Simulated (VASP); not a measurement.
Input of a VASP 6.6.1 run:

POSCAR

```
BaFeO3
1.0
    4.0200000000      0.0000000000      0.0000000000
    0.0000000000      4.0200000000      0.0000000000
    0.0000000000      0.0000000000      4.0200000000
Ba Fe O
1 1 3
Direct
    0.0000000000      0.0000000000      0.0000000000
    0.5000000000      0.5000000000      0.5000000000
    0.5000000000      0.0000000000      0.5000000000
    0.0000000000      0.5000000000      0.5000000000
    0.5000000000      0.5000000000      0.0000000000
```

INCAR.step1

```
PREC = Accurate
ENCUT = 600
EDIFF = 1E-8
ISMEAR = 0
SIGMA = 0.02
LREAL = False
LASPH = True
NELM = 120
ALGO = Fast
ISIF = 3
LWAVE = False
LCHARG = False
ISPIN = 2
MAGMOM = 0 3 0 0 0
LORBIT = 11
LMAXMIX = 4
GGA = PE
IBRION = 2
NSW = 40
EDIFFG = -0.002
```

Contents of INCAR.step2:

```
PREC = Accurate
ENCUT = 600
EDIFF = 1E-8
ISMEAR = 0
SIGMA = 0.02
LREAL = False
LASPH = True
NELM = 120
ALGO = Fast
ISIF = 3
LWAVE = False
LCHARG = False
ISPIN = 2
MAGMOM = 0 3 0 0 0
LORBIT = 11
LMAXMIX = 4
GGA = PE
IBRION = 6
NFREE = 2
POTIM = 0.015
NSW = 1
```

Contents of KPOINTS:

```
regular mesh
0
Gamma
  4 4 4
```

Potentials or basis: VASP PAW PBE potentials, release 64 (Ba_sv, Fe, O).

Run with:

```console
$ cat potpaw_PBE.64/Ba_sv/POTCAR potpaw_PBE.64/Fe/POTCAR potpaw_PBE.64/O/POTCAR > POTCAR
$ cp INCAR.step1 INCAR
$ mpirun -np 1 vasp_std > vasp.out
$ cp CONTCAR POSCAR
$ cp INCAR.step2 INCAR
$ mpirun -np 1 vasp_std > vasp.out
```

Problem. Estimate the elastic constants C11, C12, C44.

Solution. 211, 105, 112 GPa.

Problem. Estimate the Voigt bulk modulus.

Solution. 141 GPa.

Problem. What does it give for the relaxed cell?

Solution. a = 3.964 Å, b = 3.964 Å, c = 3.964 Å, α = 90.00°, β = 90.00°, γ = 90.00°.

Problem. What does it give for the space group after relaxing (to 0.05 Å)?

Solution. Pm-3m (No. 221).

Elastic tensor in Voigt notation (GPa, in the Cartesian axes of the cell as first typed):
```
211 105 105   0   0   0
105 211 105   0   0   0
105 105 211   0   0   0
  0   0   0 112   0   0
  0   0   0   0 112   0
  0   0   0   0   0 112
```

Caveat: the k mesh is coarse (spacing up to 0.39 Å⁻¹), so the values aren't converged; a cell with one magnetic atom can't hold antiferromagnetic order, which such compounds often take. Spin-orbit coupling is left out, which matters for the levels of Ba.

Run time: the PBE elastic-constant run behind this (5 atoms in its input) took 18 min on one MPI rank of Intel Xeon 6975P-C (Granite Rapids). The host was shared with other jobs, which can slow a run.
